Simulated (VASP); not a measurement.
# HfSc (P-6m2) in VASP: further runs

HfSc is run at these levels: PBEsol; tasks: single point, relaxation of cell and atoms.

Everything below comes from runs of VASP 6.6.1. Logs are shortened: lines on timing, memory, paths and dates and some standing lists are left out, and cuts for length are marked.

**1. The cell of the first run**

The structure is hexagonal, space group P-6m2 (No. 187). Conventional cell: a = 2.821 Å, b = 2.821 Å, c = 4.550 Å, α = 90.00°, β = 90.00°, γ = 120.00°. Hf (site symmetry -6m2) has 6 Sc at 2.80 Å and 6 Hf at 2.82 Å within 3.7 Å. Within 3.7 Å of Sc (site symmetry -6m2) lie 6 Hf at 2.80 Å and 6 Sc at 2.82 Å.

**2. Single point, PBEsol**

The input, INCAR:

```
SYSTEM = HfSc
ALGO = Normal
EDIFF = 1E-6
ENCUT = 520
GGA = PS
ISIF = 2
ISMEAR = 0
LASPH = .True.
LCHARG = .False.
LREAL = .False.
LWAVE = .False.
NBANDS = 18
NELM = 80
PREC = Accurate
SIGMA = 0.1
```

The input, KPOINTS:

```
k-points
0
Gamma
  18 18 10
  0 0 0
```

The input, POSCAR:

```
HfSc
1.0
    2.8209212725      0.0000000000      0.0000000000
   -1.4104606362      2.4429894841      0.0000000000
    0.0000000000      0.0000000000      4.5501204281
Hf Sc
1 1
Direct
    0.6666666667      0.3333333333      0.5000000000
    0.3333333333      0.6666666667      0.0000000000
```

Potentials or basis: VASP PAW PBE potentials, release 64 (Hf_pv, Sc_sv).

The run is started by

```console
> cat potpaw_PBE.64/Hf_pv/POTCAR potpaw_PBE.64/Sc_sv/POTCAR > POTCAR
> mpirun -np 1 vasp_std > vasp.out
```

OUTCAR:

```text
SYSTEM = HfSc
   EDIFF = 1E-6
   ENCUT = 520
   GGA = PS
   ISIF = 2
   ISMEAR = 0
   LASPH = .True.
   LREAL = .False.
   NELM = 80
   PREC = Accurate

 ion  position               nearest neighbor table
   1  0.667  0.333  0.500-   2 2.80   2 2.80   2 2.80   2 2.80   2 2.80   2 2.80
   2  0.333  0.667  0.000-   1 2.80   1 2.80   1 2.80   1 2.80   1 2.80   1 2.80

  LATTYP: Found a hexagonal cell.
 ALAT       =     2.8209212725
 C/A-ratio  =     1.6129909305

  Lattice vectors:

 A1 = (   2.8209212725,   0.0000000000,   0.0000000000)
 A2 = (  -1.4104606362,   2.4429894841,   0.0000000000)
 A3 = (   0.0000000000,   0.0000000000,   4.5501204281)

Analysis of symmetry for initial positions (statically):
=====================================================================
 Subroutine PRICEL returns:
 Original cell was already a primitive cell.

 Routine SETGRP: Setting up the symmetry group for a
 hexagonal supercell.

 Subroutine GETGRP returns: Found 12 space group operations
 (whereof 12 operations were pure point group operations)
 out of a pool of 24 trial point group operations.

The static configuration has the point symmetry D_3h.

Analysis of symmetry for dynamics (positions and initial velocities):
=====================================================================
 Subroutine PRICEL returns:
 Original cell was already a primitive cell.

 Routine SETGRP: Setting up the symmetry group for a
 hexagonal supercell.

 Subroutine GETGRP returns: Found 12 space group operations
 (whereof 12 operations were pure point group operations)
 out of a pool of 24 trial point group operations.

The dynamic configuration has the point symmetry D_3h.

 Subroutine INISYM returns: Found 12 space group operations
 (whereof 12 operations are pure point group operations),
 and found     1 'primitive' translations

----------------------------------------------------------------------------------------

                                     Primitive cell

  volume of cell :      31.3571

  direct lattice vectors                    reciprocal lattice vectors
     2.820921273  0.000000000  0.000000000     0.354494119  0.204667275  0.000000000
    -1.410460636  2.442989484  0.000000000     0.000000000  0.409334550  0.000000000
     0.000000000  0.000000000  4.550120428     0.000000000  0.000000000  0.219774403

  length of vectors
     2.820921273  2.820921273  4.550120428     0.409334550  0.409334550  0.219774403

  position of ions in fractional coordinates (direct lattice)
     0.666666667  0.333333333  0.500000000
[... 73 lines left out ...]
   LNONCOLLINEAR =      F non collinear calculations
   LSORBIT =      F    spin-orbit coupling
   LASPH  =      T    aspherical Exc in radial PAW
   ENCUT  =  520.0 eV  38.22 Ry    6.18 a.u.   5.25  5.25  8.46*2*pi/ulx,y,z
   NELM   =     80;   NELMIN=  2; NELMDL= -5     # of ELM steps
   EDIFF  = 0.1E-05   stopping-criterion for ELM
   LREAL  =      F    real-space projection
   EDIFFG = 0.1E-04   stopping-criterion for IOM
   NSW    =      0    number of steps for IOM
   IBRION =     -1    ionic relax: 0-MD 1-quasi-New 2-CG
   NFREE  =      0    steps in history (QN), initial steepest desc. (CG)
   ISIF   =      2    stress and relaxation
   ISYM   =      2    0-nonsym 1-usesym 2-fastsym
   POTIM  = 0.5000    time-step for ionic-motion
   TEBEG  =    0.0;   TEEND  =   0.0 temperature during run
   PSTRESS=    0.0 pullay stress
   NELECT =      21.0000    total number of electrons
   NUPDOWN=      -1.0000    fix difference up-down
   EMIN   =  10.00;   EMAX   =-10.00  energy-range for DOS
   EFERMI =   0.00;   METHOD = LEGACY
   ISMEAR =     0;   SIGMA  =   0.10  broadening in eV -4-tet -1-fermi 0-gaus
   EFERMI_NEDOS =   21; number of points for ismear=-14 and -15
   IALGO  =     38    algorithm
   IMIX   =      4    mixing-type and parameters
     AMIX     =   0.40;   BMIX     =  1.00
     AMIX_MAG =   1.60;   BMIX_MAG =  1.00
  volume/ion in A,a.u.               =      15.68       105.80
  Fermi-wavevector in a.u.,A,eV,Ry     =   1.432307  2.706668 27.912397  2.051503
  Thomas-Fermi vector in A             =   2.551949
   LORBIT       =      0    0 simple, 1 ext, 2 COOP (PROOUT), +10 PAW based schemes
   GGA     = PS    functional components
   LHFCALC =     F    Hartree Fock is set to
   AEXX    =    0.0000 exact exchange contribution
   IVDW    =     0    specifies the selected vdW correction
   LEPSILON=     F    determine dielectric tensor
   LRPA    =     F    only Hartree local field effects (RPA)
 non-spin polarized calculation
 Gauss-broadening in eV      SIGMA  =   0.10
  energy-cutoff  :      520.00
  volume of cell :       31.36
 maximum number of plane-waves:       858
 NGX is ok and might be reduce to    24
   NGX = 11   NGY = 11   NGZ = 17

 number of electron      21.0000003 magnetization

 Free energy of the ion-electron system (eV)
  ---------------------------------------------------
  ext. energy  EPLUGINS =         0.00000000
  ---------------------------------------------------
  free energy    TOTEN  =       -15.44626186 eV

  energy without entropy =      -15.43252109  energy(sigma->0) =      -15.43939148

 E-fermi :   6.9593     XC(G=0): -12.5901

 val. band max:        6.9497297398   @ k =   0.2778   0.0000   0.0000
 cond. band min:       6.9600200246   @ k =   0.3333   0.1111   0.4000
 fundamental gap:      0.0102902848
 Fermi energy:         6.9592574612

 k-point     1 :       0.0000    0.0000    0.0000
  band No.  band energies     occupation
      1     -41.0731      2.00000
      2     -23.2204      2.00000
      3     -21.8360      2.00000
      4     -21.8360      2.00000
      5     -19.6509      2.00000
      6     -19.2230      2.00000
[... 481 lines left out ...]
      5     -20.3858      2.00000
      6     -19.7790      2.00000
[... 10 lines left out ...]
     17      14.3253      0.00000
     18      16.1835      0.00000

 [... further k-points ...]
[... 5 lines left out ...]
  --------------------------------------------------------------------------------------
  -------------------------------------------------------------------------------------
  Total        9.7940656      9.7940656      9.7914818      0.0000000      0.0000000      0.0000000
  in kB      500.4240076    500.4240076    500.2919885      0.0000000      0.0000000      0.0000000
  external PRESSURE =     500.3800013 kB  Pullay stress =       0.0000000 kB

 VOLUME and BASIS-vectors are now :
 -----------------------------------------------------------------------------
  energy-cutoff  :      520.00
  volume of cell :       31.36
      direct lattice vectors                 reciprocal lattice vectors
     2.820921273  0.000000000  0.000000000     0.354494119  0.204667275  0.000000000
    -1.410460636  2.442989484  0.000000000     0.000000000  0.409334550  0.000000000
     0.000000000  0.000000000  4.550120428     0.000000000  0.000000000  0.219774403

 POSITION                                       TOTAL-FORCE (eV/Angst)
 -----------------------------------------------------------------------------------
      1.41046      0.81433      2.27506         0.000000     -0.000000      0.000000
     -0.00000      1.62866      0.00000        -0.000000      0.000000      0.000000
 -----------------------------------------------------------------------------------
    total drift:                                0.000000     -0.000000     -0.000000

  FREE ENERGIE OF THE ION-ELECTRON SYSTEM (eV)
  ---------------------------------------------------
  free  energy   TOTEN  =       -15.4462618616 eV

  energy  without entropy=      -15.4325210894  energy(sigma->0) =      -15.43939148
```

stdout:

```text
POSCAR found type information on POSCAR HfSc
 POSCAR found :  2 types and       2 ions
 scaLAPACK will be used
 -----------------------------------------------------------------------------
|                                                                             |
|                                                                             |
|     You enforced a specific xc type in the INCAR file but a different       |
|     I HOPE YOU KNOW WHAT YOU ARE DOING!                                     |
|                                                                             |
 -----------------------------------------------------------------------------

 LDA part: xc-table for (Slater+PW92), standard interpolation
 POSCAR, INCAR and KPOINTS ok, starting setup
 FFT: planning ... GRIDC
 FFT: planning ... GRID_SOFT
 FFT: planning ... GRID
 WAVECAR not read
 entering main loop
```

Run time: 2.9 min. Hardware: 1 thread of Intel Xeon 8259CL, shared host; peak memory 0.26 GiB.

What came out:

```
Free energy            : -15.4463 eV
Pressure               : 50.0 GPa
Band gap on the k mesh : zero (an odd number of electrons rules out a gap without spin polarisation)
```

Caveat: the cell stands under pressure; the PAW data sets were made with another functional, which shifts forces and pressure a little; spin-orbit coupling is left out, which moves the levels of the heavy elements.

**3. Relaxation of cell and atoms, PBEsol, target pressure 90 GPa, at which the enthalpy is minimised**

This run uses another cell than the first one, of 14.47 Å³/atom.

The input, INCAR:

```
SYSTEM = HfSc
PREC = Accurate
ENCUT = 600
EDIFF = 1E-6
ISMEAR = 0
SIGMA = 0.1
LREAL = .False.
LASPH = .True.
NELM = 60
ALGO = Fast
ISIF = 3
LWAVE = .False.
LCHARG = .False.
GGA = PS
IBRION = 2
NSW = 70
EDIFFG = -0.008
PSTRESS = 900.0
```

The input, KPOINTS:

```
regular mesh
0
Gamma
  18 18 10
  0 0 0
```

The input, POSCAR:

```
HfSc
1.0
    2.7466908431      0.0000000000      0.0000000000
   -1.3733454215      2.3787040464      0.0000000000
    0.0000000000      0.0000000000      4.4303874187
Hf Sc
1 1
Direct
    0.6666666667      0.3333333333      0.5000000000
    0.3333333333      0.6666666667      0.0000000000
```

Potentials or basis: VASP PAW PBE potentials, release 64 (Hf_pv, Sc_sv).

The run is started by

```console
> cat potpaw_PBE.64/Hf_pv/POTCAR potpaw_PBE.64/Sc_sv/POTCAR > POTCAR
> mpirun -np 1 vasp_std > vasp.out
```

Run time: 18 min. Hardware: 1 thread of Intel Xeon 8259CL, shared host; peak memory 0.28 GiB.

The run converged. Its results:

```
Free energy                                                : -13.5881 eV
Relaxed volume                                             : 13.50 Å³/atom
Relaxed cell                                               : a = 2.665 Å, b = 2.665 Å, c = 4.388 Å, α = 90.00°, β = 90.00°, γ = 120.00°
Space group after relaxing (to 0.1 Å)                      : P-6m2 (No. 187)
Energy change on relaxing (the run minimises the enthalpy) : +482.7 meV/atom
Ionic steps                                                : 9
Pressure after relaxing                                    : 90.0 GPa
Band gap on the k mesh                                     : zero (an odd number of electrons rules out a gap without spin polarisation)
```

Step by step:
| step | energy change (eV) | largest force (eV/Å) | pressure (GPa) | volume (Å³) |
| --- | --- | --- | --- | --- |
| 1 | 0.0000 | 0.0000 | 69.51 | 28.95 |
| 2 | 5.1107 | 0.0000 | 179.86 | 21.86 |
| 3 | 0.8741 | 0.0000 | 88.28 | 27.16 |
| 4 | 0.9508 | 0.0000 | 89.93 | 27.02 |
| 5 | 0.9719 | 0.0000 | 90.29 | 26.99 |
| 6 | 0.9801 | 0.0000 | 90.38 | 26.97 |
| 7 | 0.9843 | 0.0000 | 90.40 | 26.96 |
| 8 | 0.9167 | 0.0000 | 88.96 | 27.08 |
| 9 | 0.9654 | 0.0000 | 90.00 | 26.99 |

Final structure:
```
CELL_PARAMETERS angstrom
2.66525 0.00000 0.00000
-1.33263 2.30818 0.00000
0.00000 0.00000 4.38757
ATOMIC_POSITIONS crystal
Hf 0.66667 0.33333 0.50000
Sc 0.33333 0.66667 0.00000
```

Levels at points of the mesh, in eV from the Fermi level:
```tsv
k point	band 9	band 10	band 11	band 12	band 13	band 14
(0.00, 0.00, 0.00)	-3.81	1.68	1.76	1.76	2.94	2.94
(0.50, 0.00, 0.00)	-3.25	-2.38	1.55	1.58	1.91	3.01
(0.00, 0.00, 0.50)	-3.03	0.19	1.10	1.49	1.49	2.05
(0.50, 0.00, 0.50)	-3.94	-1.64	-0.89	3.93	3.99	4.53
```

Caveat: the cell is relaxed towards a set pressure, so the run minimises the enthalpy, not the energy; the PAW data sets were made with another functional, which shifts forces and pressure a little; spin-orbit coupling is left out, which moves the levels of the heavy elements.

**4. Relaxation of cell and atoms, PBEsol, target pressure 50 GPa, at which the enthalpy is minimised**

This run uses another cell than the first one, of 16.62 Å³/atom.

The input, INCAR:

```
SYSTEM = HfSc
PREC     = Accurate       ! precision mode
ENCUT    = 600            ! plane-wave cutoff, eV
EDIFF    = 1E-6           ! SCF threshold, eV
ISMEAR   = 0              ! smearing method
SIGMA    = 0.1            ! smearing width, eV
LREAL    = .FALSE.        ! projectors in reciprocal space
LASPH    = .TRUE.         ! aspherical terms in the spheres
NELM     = 80             ! most SCF steps
ALGO     = Fast           ! electronic algorithm
ISIF     = 3              ! what is computed and relaxed
LWAVE    = .FALSE.        ! write WAVECAR
LCHARG   = .FALSE.        ! write CHGCAR
GGA      = PS             ! functional
IBRION   = 2              ! ionic algorithm
NSW      = 70             ! ionic steps
EDIFFG   = -0.008         ! ionic threshold
PSTRESS  = 500.0
```

The input, KPOINTS:

```
regular mesh
0
G
  18 18 10
  0 0 0
```

The input, POSCAR:

```
HfSc
1.0
    2.8988783183      0.0000000000      0.0000000000
   -1.4494391591      2.5105022661      0.0000000000
    0.0000000000      0.0000000000      4.5671534115
Hf Sc
1 1
Direct
    0.6666666667      0.3333333333      0.5000000000
    0.3333333333      0.6666666667      0.0000000000
```

Potentials or basis: VASP PAW PBE potentials, release 64 (Hf_pv, Sc_sv).

The run is started by

```console
> cat potpaw_PBE.64/Hf_pv/POTCAR potpaw_PBE.64/Sc_sv/POTCAR > POTCAR
> mpirun -np 1 vasp_std > vasp.out
```

OUTCAR:

```text
SYSTEM = HfSc
   PREC = Accurate
   ENCUT = 600
   EDIFF = 1E-6
   ISMEAR = 0
   LREAL = .FALSE.
   LASPH = .TRUE.
   NELM = 80
   ISIF = 3
   GGA = PS
   IBRION = 2
   NSW = 70
   EDIFFG = -0.008
   PSTRESS = 500.0

 ion  position               nearest neighbor table
   1  0.667  0.333  0.500-   2 2.83   2 2.83   2 2.83   2 2.83   2 2.83   2 2.83
   2  0.333  0.667  0.000-   1 2.83   1 2.83   1 2.83   1 2.83   1 2.83   1 2.83

  LATTYP: Found a hexagonal cell.
 ALAT       =     2.8988783183
 C/A-ratio  =     1.5754898654

  Lattice vectors:

 A1 = (   2.8988783183,   0.0000000000,   0.0000000000)
 A2 = (  -1.4494391591,   2.5105022661,   0.0000000000)
 A3 = (   0.0000000000,   0.0000000000,   4.5671534115)

Analysis of symmetry for initial positions (statically):
=====================================================================
 Subroutine PRICEL returns:
 Original cell was already a primitive cell.
[... 379 lines left out ...]
 fundamental gap:      0.0087109799
 Fermi energy:         6.9558549897

 k-point     1 :       0.0000    0.0000    0.0000
  band No.  band energies     occupation
      1     -41.0773      2.00000
      2     -23.2226      2.00000
      3     -21.8397      2.00000
      4     -21.8397      2.00000
      5     -19.6564      2.00000
      6     -19.2284      2.00000
      7     -19.2284      2.00000
      8      -0.0545      2.00000
      9       3.4946      2.00000
     10       8.7073      0.00000
     11       8.7073      0.00000
     12       8.8937      0.00000
     13       9.3614      0.00000
     14       9.7342      0.00000
[... 377 lines left out ...]
      1     -40.8401      2.00000
      2     -23.5537      2.00000
      3     -22.6680      2.00000
      4     -22.4033      2.00000
      5     -20.3905      2.00000
      6     -19.7838      2.00000
      7     -19.5759      2.00000
      8       3.8404      2.00000
      9       4.5184      2.00000
     10       5.0043      2.00000
     11       7.3109      0.00000
     12       8.1280      0.00000
     13       8.7973      0.00000
     14       9.5908      0.00000

 [... further k-points ...]
[... 5 lines left out ...]
  --------------------------------------------------------------------------------------
  -------------------------------------------------------------------------------------
  Total        9.7864956      9.7864956      9.7742562      0.0000000      0.0000000     -0.0000000
  in kB      499.8367442    499.8367442    499.2116279      0.0000000      0.0000000     -0.0000000
  external PRESSURE =      -0.3716279 kB  Pullay stress =     500.0000000 kB
[... 21 lines left out ...]
  energy  without entropy=      -15.4375544808  energy(sigma->0) =      -15.44442976

  enthalpy is  TOTEN    =        -5.6616129907 eV   P V=        9.7896920555

 reached required accuracy - stopping structural energy minimisation
```

CONTCAR:

```text
HfSc
   1.00000000000000
     2.8210799717085182    0.0000000000369787    0.0000000000000000
    -1.4105399857735765    2.4431269215261069   -0.0000000000000000
     0.0000000000000000   -0.0000000000000000    4.5514332920657168
  Hf              Sc
     1     1
Direct
     0.6666666667000030    0.3333333332999970    0.5000000000000000
     0.3333333332999970    0.6666666667000030    0.0000000000000000

  0.00000000E+00  0.00000000E+00  0.00000000E+00
  0.00000000E+00  0.00000000E+00  0.00000000E+00
```

Wall time 18 min (1 thread of Intel Xeon 8259CL, shared host); peak memory 0.3 GiB.

What came out:

```yaml
Free_energy: -15.4513 eV
Relaxed_volume: 15.68 Å³/atom
Relaxed_cell: a = 2.821 Å, b = 2.821 Å, c = 4.551 Å, α = 90.00°, β = 90.00°, γ = 120.00°
Space_group_after_relaxing_to_0.1_Å: P-6m2 (No. 187)
Energy_change_on_relaxing_the_run_minimises_the_enthalpy: +255.9 meV/atom
Ionic_steps: 11
Pressure_after_relaxing: 50.0 GPa
Band_gap_on_the_k_mesh: zero (an odd number of electrons rules out a gap without spin polarisation)
```

The path:
```csv
step,energy change (eV),largest force (eV/Å),pressure (GPa),volume (Å³)
1,0.0000,0.0000,38.61,33.24
2,1.9184,0.0000,80.63,27.87
3,0.4817,0.0000,49.61,31.48
4,0.5017,0.0000,49.97,31.41
5,0.5128,0.0000,50.18,31.38
6,0.5165,0.0000,50.21,31.36
7,0.5215,0.0000,50.22,31.34
8,0.5219,0.0000,50.23,31.34
9,0.5222,0.0000,50.23,31.34
10,0.4894,0.0000,49.50,31.44
11,0.5118,0.0000,49.96,31.37
```

Final structure:
```xyz
2
Lattice="2.8211 0.0000 0.0000 -1.4105 2.4431 0.0000 0.0000 0.0000 4.5514" Properties=species:S:1:pos:R:3 pbc="T T T"
Hf    1.4105    0.8144    2.2757
Sc    0.0000    1.6288    0.0000
```

Caveat: the cell is relaxed towards a set pressure, so the run minimises the enthalpy, not the energy; the PAW data sets were made with another functional, which shifts forces and pressure a little; spin-orbit coupling is left out, which moves the levels of the heavy elements.

**5. The runs side by side**

```tsv
task	cell	cutoff (eV)	gap on the mesh (eV)	pressure (GPa)
single point	a = 2.821, b = 2.821, c = 4.550 Å, angles 90.0, 90.0, 120.0°, 2 atoms	520	none	50.0
relaxation of cell and atoms	relaxed to 90 GPa from a = 2.747, b = 2.747, c = 4.430 Å, angles 90.0, 90.0, 120.0°, 2 atoms	600	none	90.0
relaxation of cell and atoms	relaxed to 50 GPa from a = 2.899, b = 2.899, c = 4.567 Å, angles 90.0, 90.0, 120.0°, 2 atoms	600	none	50.0
```

Alike in all rows: level PBEsol; potentials or basis VASP PAW PBE potentials, release 64 (Hf_pv, Sc_sv); no spin polarisation; k mesh 18 × 18 × 10; smearing gaussian 0.1 eV.

Caveats: the PAW data sets were made with another functional, which shifts forces and pressure a little; spin-orbit coupling is left out, which moves the levels of the heavy elements; the cell is relaxed towards a set pressure, so the run minimises the enthalpy, not the energy (at least some runs); the cell stands under pressure (at least some runs).

Absolute energies hang on the potentials; compare differences alone.
